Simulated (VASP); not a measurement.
# G0W0 gap of BN (Qingsongite) against strain, part 2 of 4

How does the quasiparticle gap of BN (Qingsongite) follow strain, and does the starting functional get the slope right? The cell is of the zinc-blende type, one of the forms listed for this formula. The start is a cell from a database of measured crystal structures.

VASP 6.6.1, plane waves and PAW; the level of theory is named at each step.

So far, gap on the k-mesh (eV): step 3 (empty bands) 4.46.

## 4. G0W0

This step: G0W0 on PBE; plane waves and PAW (N_GW, B_GW) (VASP 6.6.1).

One pass of GW corrects the levels to first order, with G and W from the starting orbitals.

Input file INCAR:

```
SYSTEM = BN
PREC = Accurate
ENCUT = 450
ISMEAR = 0
SIGMA = 0.01
LREAL = .FALSE.
GGA = PE
NBANDS = 56
ALGO = EVGW0
NELMGW = 1
ENCUTGW = 150
NOMEGA = 48
PRECFOCK = Fast
NBANDSGW = 16
LWAVE = .FALSE.
LCHARG = .FALSE.
```

Input file POSCAR:

```
BN
1.0
    0.0000000000      1.8075000000      1.8075000000
    1.8075000000      0.0000000000      1.8075000000
    1.8075000000      1.8075000000      0.0000000000
N B
1 1
Direct
    0.7500000000      0.7500000000      0.7500000000
    0.0000000000      0.0000000000      0.0000000000
```

Input file KPOINTS:

```
Automatic mesh
0
Gamma
8 8 8
0 0 0
```

Potentials, in the order of the species: N_GW and B_GW (PBE family, release 64).

Started as:

```console
> mpirun -np 8 vasp_std
```

Log:

```text
[banner, memory and clock lines left out]
running    8 mpi-ranks, on    1 nodes
 distrk:  each k-point on    8 cores,    1 groups
 distr:  one band on    1 cores,    8 groups

 POSCAR found type information on POSCAR N B
 POSCAR found :  2 types and       2 ions
 [... a notice as in an earlier step ...]

|                                                                             |
|           W    W    AA    RRRRR   N    N  II  N    N   GGGG   !!!           |
|           W    W   A  A   R    R  NN   N  II  NN   N  G    G  !!!           |
|           W    W  A    A  R    R  N N  N  II  N N  N  G       !!!           |
|           W WW W  AAAAAA  RRRRR   N  N N  II  N  N N  G  GGG   !            |
|           WW  WW  A    A  R   R   N   NN  II  N   NN  G    G                |
|           W    W  A    A  R    R  N    N  II  N    N   GGGG   !!!           |
|                                                                             |
|     The default for ENCUTGWSOFT is different in this version of VASP.       |
|     please manually set ENCUTGWSOFT =150 in the INCAR file.                 |
|                                                                             |

 LDA part: xc-table for (Slater+PW92), standard interpolation
 found WAVECAR, reading the header
 POSCAR, INCAR and KPOINTS ok, starting setup
 FFT: planning ... GRIDC
 FFT: planning ... GRID_SOFT
 FFT: planning ... GRID
 reading WAVECAR
 the WAVECAR file was read successfully
 initial charge from wavefunction
 available memory per node:     34.18 GB, setting MAXMEM to     35000

 The Fermi energy was updated, please check that it is located mid-gap
 values below the HOMO (VB) or above the LUMO (CB) will cause erroneous energies
 E-fermi :   9.6932

 calculate exact exchange contribution
 the WAVEDER file was read successfully
energies w=
    0.000    0.000    1.193    0.000    2.382    0.000    3.561    0.000
    4.727    0.000    5.876    0.000    7.006    0.000    8.116    0.000
    9.205    0.000   10.274    0.000   11.324    0.000   12.357    0.000
   13.376    0.000   14.382    0.000   15.379    0.000   16.370    0.000
   17.360    0.000   18.352    0.000   19.350    0.000   20.359    0.000
   21.385    0.000   22.432    0.000   23.507    0.000   24.617    0.000
   25.769    0.000   26.972    0.000   28.237    0.000   29.575    0.000
   31.001    0.000   32.532    0.000   34.187    0.000   35.992    0.000
   37.978    0.000   40.183    0.000   42.660    0.000   45.470    0.000
   48.699    0.000   52.463    0.000   56.919    0.000   62.290    0.000
   68.905    0.000   77.259    0.000   88.149    0.000  102.930    0.000
  124.114    0.000  156.930    0.000  214.389    0.000  340.294    0.000
 responsefunction array rank=      64
 LDA part: xc-table for (Slater+PW92), standard interpolation

 min. memory requirement per mpi rank    121.8 MB, per node    974.1 MB

 allocating   6 responsefunctions rank=    64
 shmem allocating  48 responsefunctions rank=    64
 response function shared by NCSHMEM nodes    1
 Doing            6  frequencies on each core in blocks of           48
NQ=   1    0.0000    0.0000    0.0000,
|.........|.........|.........|.........|.........|.........|.........|.........
 performed        264000 updates of chi_q(r,r)
 total number of BLAS operations          7.38 Gflops
NQ=   2    0.1250    0.0000    0.0000,
|.........|.........|.........|.........|.........|.........|.........|.........
 performed        778000 updates of chi_q(r,r)
 total number of BLAS operations         21.21 Gflops
NQ=   3    0.2500    0.0000    0.0000,
|.........|.........|.........|.........|.........|.........|.........|.........
 performed       1292000 updates of chi_q(r,r)
 total number of BLAS operations         32.33 Gflops
NQ=   4    0.3750    0.0000    0.0000,
|.........|.........|.........|.........|.........|.........|.........|.........
 performed       1806000 updates of chi_q(r,r)
 total number of BLAS operations         41.03 Gflops
NQ=   5    0.5000    0.0000    0.0000,
|.........|.........|.........|.........|.........|.........|.........|.........
 performed       2219000 updates of chi_q(r,r)
 total number of BLAS operations         49.98 Gflops
NQ=   6    0.1250    0.1250    0.0000,
|.........|.........|.........|.........|.........|.........|.........|.........
 performed       2718000 updates of chi_q(r,r)
 total number of BLAS operations         62.08 Gflops
NQ=   7    0.2500    0.1250    0.0000,
|.........|.........|.........|.........|.........|.........|.........|.........
 performed       3597000 updates of chi_q(r,r)
 total number of BLAS operations         81.84 Gflops
NQ=   8    0.3750    0.1250    0.0000,
|.........|.........|.........|.........|.........|.........|.........|.........
 performed       4476000 updates of chi_q(r,r)
 total number of BLAS operations         98.74 Gflops
NQ=   9    0.5000    0.1250    0.0000,
|.........|.........|.........|.........|.........|.........|.........|.........
 performed       5355000 updates of chi_q(r,r)
 total number of BLAS operations        114.95 Gflops
NQ=  10   -0.3750    0.1250    0.0000,
|.........|.........|.........|.........|.........|.........|.........|.........
 performed       6234000 updates of chi_q(r,r)
 total number of BLAS operations        129.84 Gflops
NQ=  11   -0.2500    0.1250    0.0000,
|.........|.........|.........|.........|.........|.........|.........|.........
 performed       7113000 updates of chi_q(r,r)
 total number of BLAS operations        147.43 Gflops
NQ=  12   -0.1250    0.1250    0.0000,
|.........|.........|.........|.........|.........|.........|.........|.........
 performed       7820000 updates of chi_q(r,r)
 total number of BLAS operations        163.34 Gflops
NQ=  13    0.2500    0.2500    0.0000,
|.........|.........|.........|.........|.........|.........|.........|.........
 performed       8319000 updates of chi_q(r,r)
 total number of BLAS operations        174.14 Gflops
NQ=  14    0.3750    0.2500    0.0000,
|.........|.........|.........|.........|.........|.........|.........|.........
 performed       9198000 updates of chi_q(r,r)
 total number of BLAS operations        190.36 Gflops
NQ=  15    0.5000    0.2500    0.0000,
|.........|.........|.........|.........|.........|.........|.........|.........
 performed      10077000 updates of chi_q(r,r)
 total number of BLAS operations        206.57 Gflops
NQ=  16   -0.3750    0.2500    0.0000,
|.........|.........|.........|.........|.........|.........|.........|.........
 performed      10956000 updates of chi_q(r,r)
 total number of BLAS operations        222.78 Gflops
NQ=  17   -0.2500    0.2500    0.0000,
|.........|.........|.........|.........|.........|.........|.........|.........
 performed      11663000 updates of chi_q(r,r)
 total number of BLAS operations        236.38 Gflops
NQ=  18    0.3750    0.3750    0.0000,
|.........|.........|.........|.........|.........|.........|.........|.........
 performed      12162000 updates of chi_q(r,r)
 total number of BLAS operations        244.12 Gflops
NQ=  19    0.5000    0.3750    0.0000,
|.........|.........|.........|.........|.........|.........|.........|.........
 performed      13041000 updates of chi_q(r,r)
 total number of BLAS operations        259.01 Gflops
NQ=  20   -0.3750    0.3750    0.0000,
|.........|.........|.........|.........|.........|.........|.........|.........
 performed      13748000 updates of chi_q(r,r)
 total number of BLAS operations        272.05 Gflops
NQ=  21    0.5000    0.5000    0.0000,
|.........|.........|.........|.........|.........|.........|.........|.........
 performed      14113000 updates of chi_q(r,r)
 total number of BLAS operations        278.78 Gflops
NQ=  22    0.3750    0.2500    0.1250,
|.........|.........|.........|.........|.........|.........|.........|.........
 performed      15092000 updates of chi_q(r,r)
 total number of BLAS operations        298.38 Gflops
NQ=  23    0.5000    0.2500    0.1250,
|.........|.........|.........|.........|.........|.........|.........|.........
 performed      16222000 updates of chi_q(r,r)
 total number of BLAS operations        320.09 Gflops
NQ=  24   -0.3750    0.2500    0.1250,
|.........|.........|.........|.........|.........|.........|.........|.........
 performed      17137000 updates of chi_q(r,r)
 total number of BLAS operations        339.90 Gflops
NQ=  25    0.5000    0.3750    0.1250,
|.........|.........|.........|.........|.........|.........|.........|.........
 performed      18116000 updates of chi_q(r,r)
 total number of BLAS operations        357.96 Gflops
NQ=  26   -0.3750    0.3750    0.1250,
|.........|.........|.........|.........|.........|.........|.........|.........
 performed      19246000 updates of chi_q(r,r)
 total number of BLAS operations        379.68 Gflops
NQ=  27   -0.2500    0.3750    0.1250,
|.........|.........|.........|.........|.........|.........|.........|.........
 performed      20161000 updates of chi_q(r,r)
 total number of BLAS operations        397.26 Gflops
NQ=  28   -0.3750    0.5000    0.1250,
|.........|.........|.........|.........|.........|.........|.........|.........
 performed      20870000 updates of chi_q(r,r)
 total number of BLAS operations        409.27 Gflops
NQ=  29   -0.2500    0.5000    0.2500,
|.........|.........|.........|.........|.........|.........|.........|.........
 performed      21362000 updates of chi_q(r,r)
 total number of BLAS operations        416.90 Gflops
 resolving degeneracies of screened two electron integrals

 calculate QP shifts <psi_nk| G(iteration)W_0 |psi_nk>: iteration 1
 entering main loop
```

Elapsed: 32 s, on 8 MPI ranks of Intel Xeon 6975P-C (Granite Rapids), shared host; peak memory 1.4 GiB.

OUTCAR, selected parts (step 4):

```text
The static configuration has the point symmetry T_d .

 Found     29 irreducible k-points:

   k-points           NKPTS =     29   k-points in BZ     NKDIM =    512   number of bands    NBANDS=     56

   NELECT =       8.0000    total number of electrons

 E-fermi :   9.6932

 QP shifts <psi_nk| G(iteration)W_0 |psi_nk>: iteration 1
 for sc-GW calculations column KS-energies equals QP-energies in previous step
 and V_xc(KS)=  KS-energies - (<T + V_ion + V_H > + <T+V_H+V_ion>^1  + <V_x>^1)
 k-point   1 :       0.0000    0.0000    0.0000
  band No.  KS-energies  QP-energies   sigma(KS)   V_xc(KS)     V^pw_x(r,r')   Z            occupation Imag(sigma)
      1     -12.7713     -14.7659     -18.0489     -15.4891     -26.4993       0.7792       2.0000       1.4758
      2       7.4633       6.6952     -19.2183     -18.2867     -21.8462       0.8244       2.0000       0.0897
      3       7.4633       6.6952     -19.2183     -18.2867     -21.8462       0.8244       2.0000       0.0897
      4       7.4633       6.6952     -19.2183     -18.2867     -21.8462       0.8244       2.0000       0.0897
      5      16.2832      17.6329     -12.1645     -13.7847      -7.0362       0.8331       0.0000      -0.1115
      6      16.2832      17.6329     -12.1645     -13.7847      -7.0362       0.8331       0.0000      -0.1115
      7      16.2832      17.6329     -12.1645     -13.7847      -7.0362       0.8331       0.0000      -0.1115
      8      17.8049      18.9968     -13.9750     -15.4381      -8.4177       0.8147       0.0000      -0.1374
    ...

 k-point   2 :       0.1250    0.0000    0.0000
  band No.  KS-energies  QP-energies   sigma(KS)   V_xc(KS)     V^pw_x(r,r')   Z            occupation Imag(sigma)
      1     -12.3931     -14.3503     -18.0726     -15.5536     -26.4508       0.7770       2.0000       1.4216
      2       5.5852       4.6007     -18.5623     -17.3599     -21.4975       0.8188       2.0000       0.1025
      3       7.0805       6.2733     -19.0252     -18.0453     -21.7017       0.8238       2.0000       0.0916
      4       7.0805       6.2733     -19.0252     -18.0453     -21.7017       0.8238       2.0000       0.0916
      5      16.6509      17.9134     -12.6676     -14.1886      -7.5004       0.8301       0.0000      -0.1154
      6      16.8541      18.2507     -12.3486     -14.0319      -7.1071       0.8297       0.0000      -0.1165
      7      16.8541      18.2507     -12.3486     -14.0319      -7.1071       0.8297       0.0000      -0.1165
      8      18.9896      20.3855     -14.1308     -15.8540      -8.3901       0.8101       0.0000      -0.1484
    ...

 k-point   3 :       0.2500    0.0000    0.0000
  band No.  KS-energies  QP-energies   sigma(KS)   V_xc(KS)     V^pw_x(r,r')   Z            occupation Imag(sigma)
      1     -11.2935     -13.1537     -18.1800     -15.7730     -26.3469       0.7728       2.0000       1.2653
      2       1.9847       0.6540     -17.8835     -16.2221     -21.6895       0.8010       2.0000       0.1487
      3       6.3339       5.4439     -18.7742     -17.6911     -21.5949       0.8217       2.0000       0.0970
      4       6.3339       5.4439     -18.7742     -17.6911     -21.5949       0.8217       2.0000       0.0970
      5      17.1066      18.2868     -13.0231     -14.4503      -7.7602       0.8269       0.0000      -0.1211
      6      17.8045      19.2526     -12.4872     -14.2393      -7.0425       0.8265       0.0000      -0.1265
      7      17.8045      19.2526     -12.4872     -14.2393      -7.0425       0.8265       0.0000      -0.1265
      8      21.0348      22.6026     -14.1351     -16.0979      -7.9203       0.7987       0.0000      -0.1827
    ...

[... 7 parts as in an earlier step ...]

[... 5 further parts left out ...]
```

Numbers from this step:

| Quantity | Value |
| --- | --- |
| quasiparticle gap on the mesh | 5.947 eV |
| smallest direct quasiparticle gap on the mesh | 10.94 eV |
| gap of the starting orbitals on the mesh | 4.460 eV |

GW takes the gap from 4.460 to 5.947 eV. The value holds for 56 bands, ENCUTGW = 150 eV and this mesh, and isn't shown to be converged in them.

## 5. Ground state of a strained cell, scale 0.94

This step: PBE; plane waves and PAW (N_GW, B_GW) (VASP 6.6.1).

The volume is scaled by 0.94, at the same cutoff, mesh and band count, and the chain is run again.

Input file INCAR:

```
SYSTEM = BN
PREC = Accurate
ENCUT = 450
EDIFF = 1E-08
NELM = 100
ISMEAR = 0
SIGMA = 0.01
LREAL = .FALSE.
ALGO = Normal
GGA = PE
NBANDS = 10
LORBIT = 11
LWAVE = .TRUE.
LCHARG = .FALSE.
KPAR = 8
```

Input file POSCAR:

```
BN
1.0
    0.0000000000      1.7706018915      1.7706018915
    1.7706018915      0.0000000000      1.7706018915
    1.7706018915      1.7706018915      0.0000000000
N B
1 1
Direct
    0.7500000000      0.7500000000      0.7500000000
    0.0000000000      0.0000000000      0.0000000000
```

KPOINTS is that of step 4.

Started as:

```console
> mpirun -np 8 vasp_std
```

Log:

```text
[banner, memory and clock lines left out]
running    8 mpi-ranks, on    1 nodes
 distrk:  each k-point on    1 cores,    8 groups
 distr:  one band on    1 cores,    1 groups

 POSCAR found type information on POSCAR N B
 POSCAR found :  2 types and       2 ions
 [... a notice as in an earlier step ...]

 LDA part: xc-table for (Slater+PW92), standard interpolation
 POSCAR, INCAR and KPOINTS ok, starting setup
 FFT: planning ... GRIDC
 FFT: planning ... GRID_SOFT
 FFT: planning ... GRID
 WAVECAR not read
 entering main loop
       N       E                     dE             d eps       ncg     rms          rms(c)
DAV:   1     0.271900493183E+02    0.27190E+02   -0.50327E+03   588   0.814E+02
DAV:   2    -0.174848624650E+02   -0.44675E+02   -0.42275E+02   678   0.234E+02
DAV:   3    -0.184069109604E+02   -0.92205E+00   -0.91967E+00   736   0.302E+01
DAV:   4    -0.184107271802E+02   -0.38162E-02   -0.38158E-02   704   0.204E+00
DAV:   5    -0.184107449945E+02   -0.17814E-04   -0.17814E-04   698   0.133E-01    0.631E+00
DAV:   6    -0.174903376514E+02    0.92041E+00   -0.27499E+00   790   0.145E+01    0.242E+00
DAV:   7    -0.173907729683E+02    0.99565E-01   -0.12035E-01   832   0.362E+00    0.118E+00
DAV:   8    -0.173750693887E+02    0.15704E-01   -0.40782E-02   826   0.208E+00    0.151E-01
DAV:   9    -0.173755199116E+02   -0.45052E-03   -0.92368E-04   650   0.304E-01    0.344E-02
DAV:  10    -0.173755232536E+02   -0.33421E-05   -0.53702E-05   708   0.829E-02    0.929E-03
DAV:  11    -0.173755271903E+02   -0.39367E-05   -0.55272E-06   670   0.233E-02    0.311E-03
DAV:  12    -0.173755270906E+02    0.99657E-07   -0.58563E-07   766   0.820E-03    0.427E-04
DAV:  13    -0.173755271370E+02   -0.46409E-07   -0.22264E-08   626   0.144E-03    0.657E-05
DAV:  14    -0.173755271467E+02   -0.96926E-08   -0.75861E-10   424   0.300E-04
   1 F= -.17375527E+02 E0= -.17375527E+02  d E =-.193916E-80
 writing wavefunctions
```

Elapsed: 1 s, on 8 MPI ranks; peak memory 0.83 GiB; 3.9 s of CPU time.

Parts of OUTCAR (step 5):

```text
   ENCUT  =  450.0 eV  33.07 Ry    5.75 a.u.   4.33  4.33  4.33*2*pi/ulx,y,z

   NELECT =       8.0000    total number of electrons

 E-fermi :   8.3775

 k-point     1 :       0.0000    0.0000    0.0000
  band No.  band energies     occupation
      1     -12.7087      2.00000
      2       8.2450      2.00000
      3       8.2450      2.00000
      4       8.2450      2.00000
      5      17.3644      0.00000
      6      17.3644      0.00000
      7      17.3644      0.00000
      8      19.6146      0.00000
      9      34.1782      0.00000
    ...

  Total        1.7606255      1.7606255      1.7606255     -0.0000000     -0.0000000      0.0000000
  in kB      254.0883860    254.0883860    254.0883860     -0.0000000     -0.0000000      0.0000000
  external PRESSURE =     254.0883860 kB  Pullay stress =       0.0000000 kB

 POSITION                                       TOTAL-FORCE (eV/Angst)
 -----------------------------------------------------------------------------------
      2.65590      2.65590      2.65590        -0.000000     -0.000000     -0.000000
      0.00000      0.00000      0.00000         0.000000      0.000000      0.000000
 -----------------------------------------------------------------------------------
    total drift:                               -0.000000     -0.000000      0.000000

  FREE ENERGIE OF THE ION-ELECTRON SYSTEM (eV)
  ---------------------------------------------------
  free  energy   TOTEN  =       -17.3755271467 eV

  energy  without entropy=      -17.3755271467  energy(sigma->0) =      -17.37552715

[... 4 parts as in an earlier step ...]

[... 12 further parts left out ...]
```

Numbers from this step:

```
free energy (TOTEN)            : -17.38 eV
Fermi energy                   : 8.377 eV
pressure                       : 25.41 GPa
gap on the k-mesh              : 4.527 eV
least direct gap on the k-mesh : 9.119 eV
```

The run ends at a pressure of 25.41 GPa.

## 6. Empty bands, scale 0.94

The empty bands are made again, for the run that follows.

Input file INCAR:

```
SYSTEM = BN
PREC = Accurate
ENCUT = 450
ISMEAR = 0
SIGMA = 0.01
LREAL = .FALSE.
GGA = PE
NBANDS = 56
ALGO = Exact
NELM = 1
LWAVE = .TRUE.
LCHARG = .FALSE.
LOPTICS = .TRUE.
NEDOS = 1000
CSHIFT = 0.1
```

POSCAR is that of step 5.

KPOINTS is that of step 5.

Started as:

```console
> mpirun -np 8 vasp_std
```

Log:

```text
[... set-up lines as in an earlier step ...]
 entering main loop
       N       E                     dE             d eps       ncg     rms          rms(c)
DIA:   1    -0.173755271454E+02   -0.17376E+02    0.00000E+00     0   0.000E+00
   1 F= -.17375527E+02 E0= -.17375527E+02  d E =-.312274E-82
 writing wavefunctions
 optical routines
 imaginary and real dielectric function
 recalculating local potential from charge density
 direction            1
 direction            2
 direction            3
```

It took 1.4 s on 8 MPI ranks; peak memory 0.81 GiB; 6 s of CPU time.

OUTCAR, selected parts (step 6):

```text
  Total        1.7606851      1.7606851      1.7606851     -0.0000000      0.0000000     -0.0000000
  in kB      254.0969737    254.0969737    254.0969737     -0.0000000      0.0000000     -0.0000000
  external PRESSURE =     254.0969737 kB  Pullay stress =       0.0000000 kB

 POSITION                                       TOTAL-FORCE (eV/Angst)
 -----------------------------------------------------------------------------------
      2.65590      2.65590      2.65590         0.000000      0.000000      0.000000
      0.00000      0.00000      0.00000        -0.000000     -0.000000     -0.000000
 -----------------------------------------------------------------------------------
    total drift:                               -0.000000     -0.000000      0.000000

  FREE ENERGIE OF THE ION-ELECTRON SYSTEM (eV)
  ---------------------------------------------------
  free  energy   TOTEN  =       -17.3755271454 eV

  energy  without entropy=      -17.3755271454  energy(sigma->0) =      -17.37552715

[... 2 parts as in an earlier step ...]

[... 1 further part left out ...]
[key lines of the parts left out:]
E-fermi :   8.3790
```

[end of part 2 of 4]

[Lines on the potential files, build, host, timing and source positions are cut from VASP's logs without a mark.]

[Logs are printed without paths, hosts, clocks, repeated set-up lines and the standing remarks that a program may print on its own settings, such as how far it seeks lower states.]

[Hosts, paths, dates, database ids (printed as entryN), source tags and the programs' standing remarks are cut or masked in the printed files.]

[Pressures printed for these runs are not shown converged in the cutoff: they can be off by several GPa and have the wrong sign.]

[In band tables of VASP the shares of atoms and orbitals are scaled to a sum of 1 inside the atoms' spheres.]
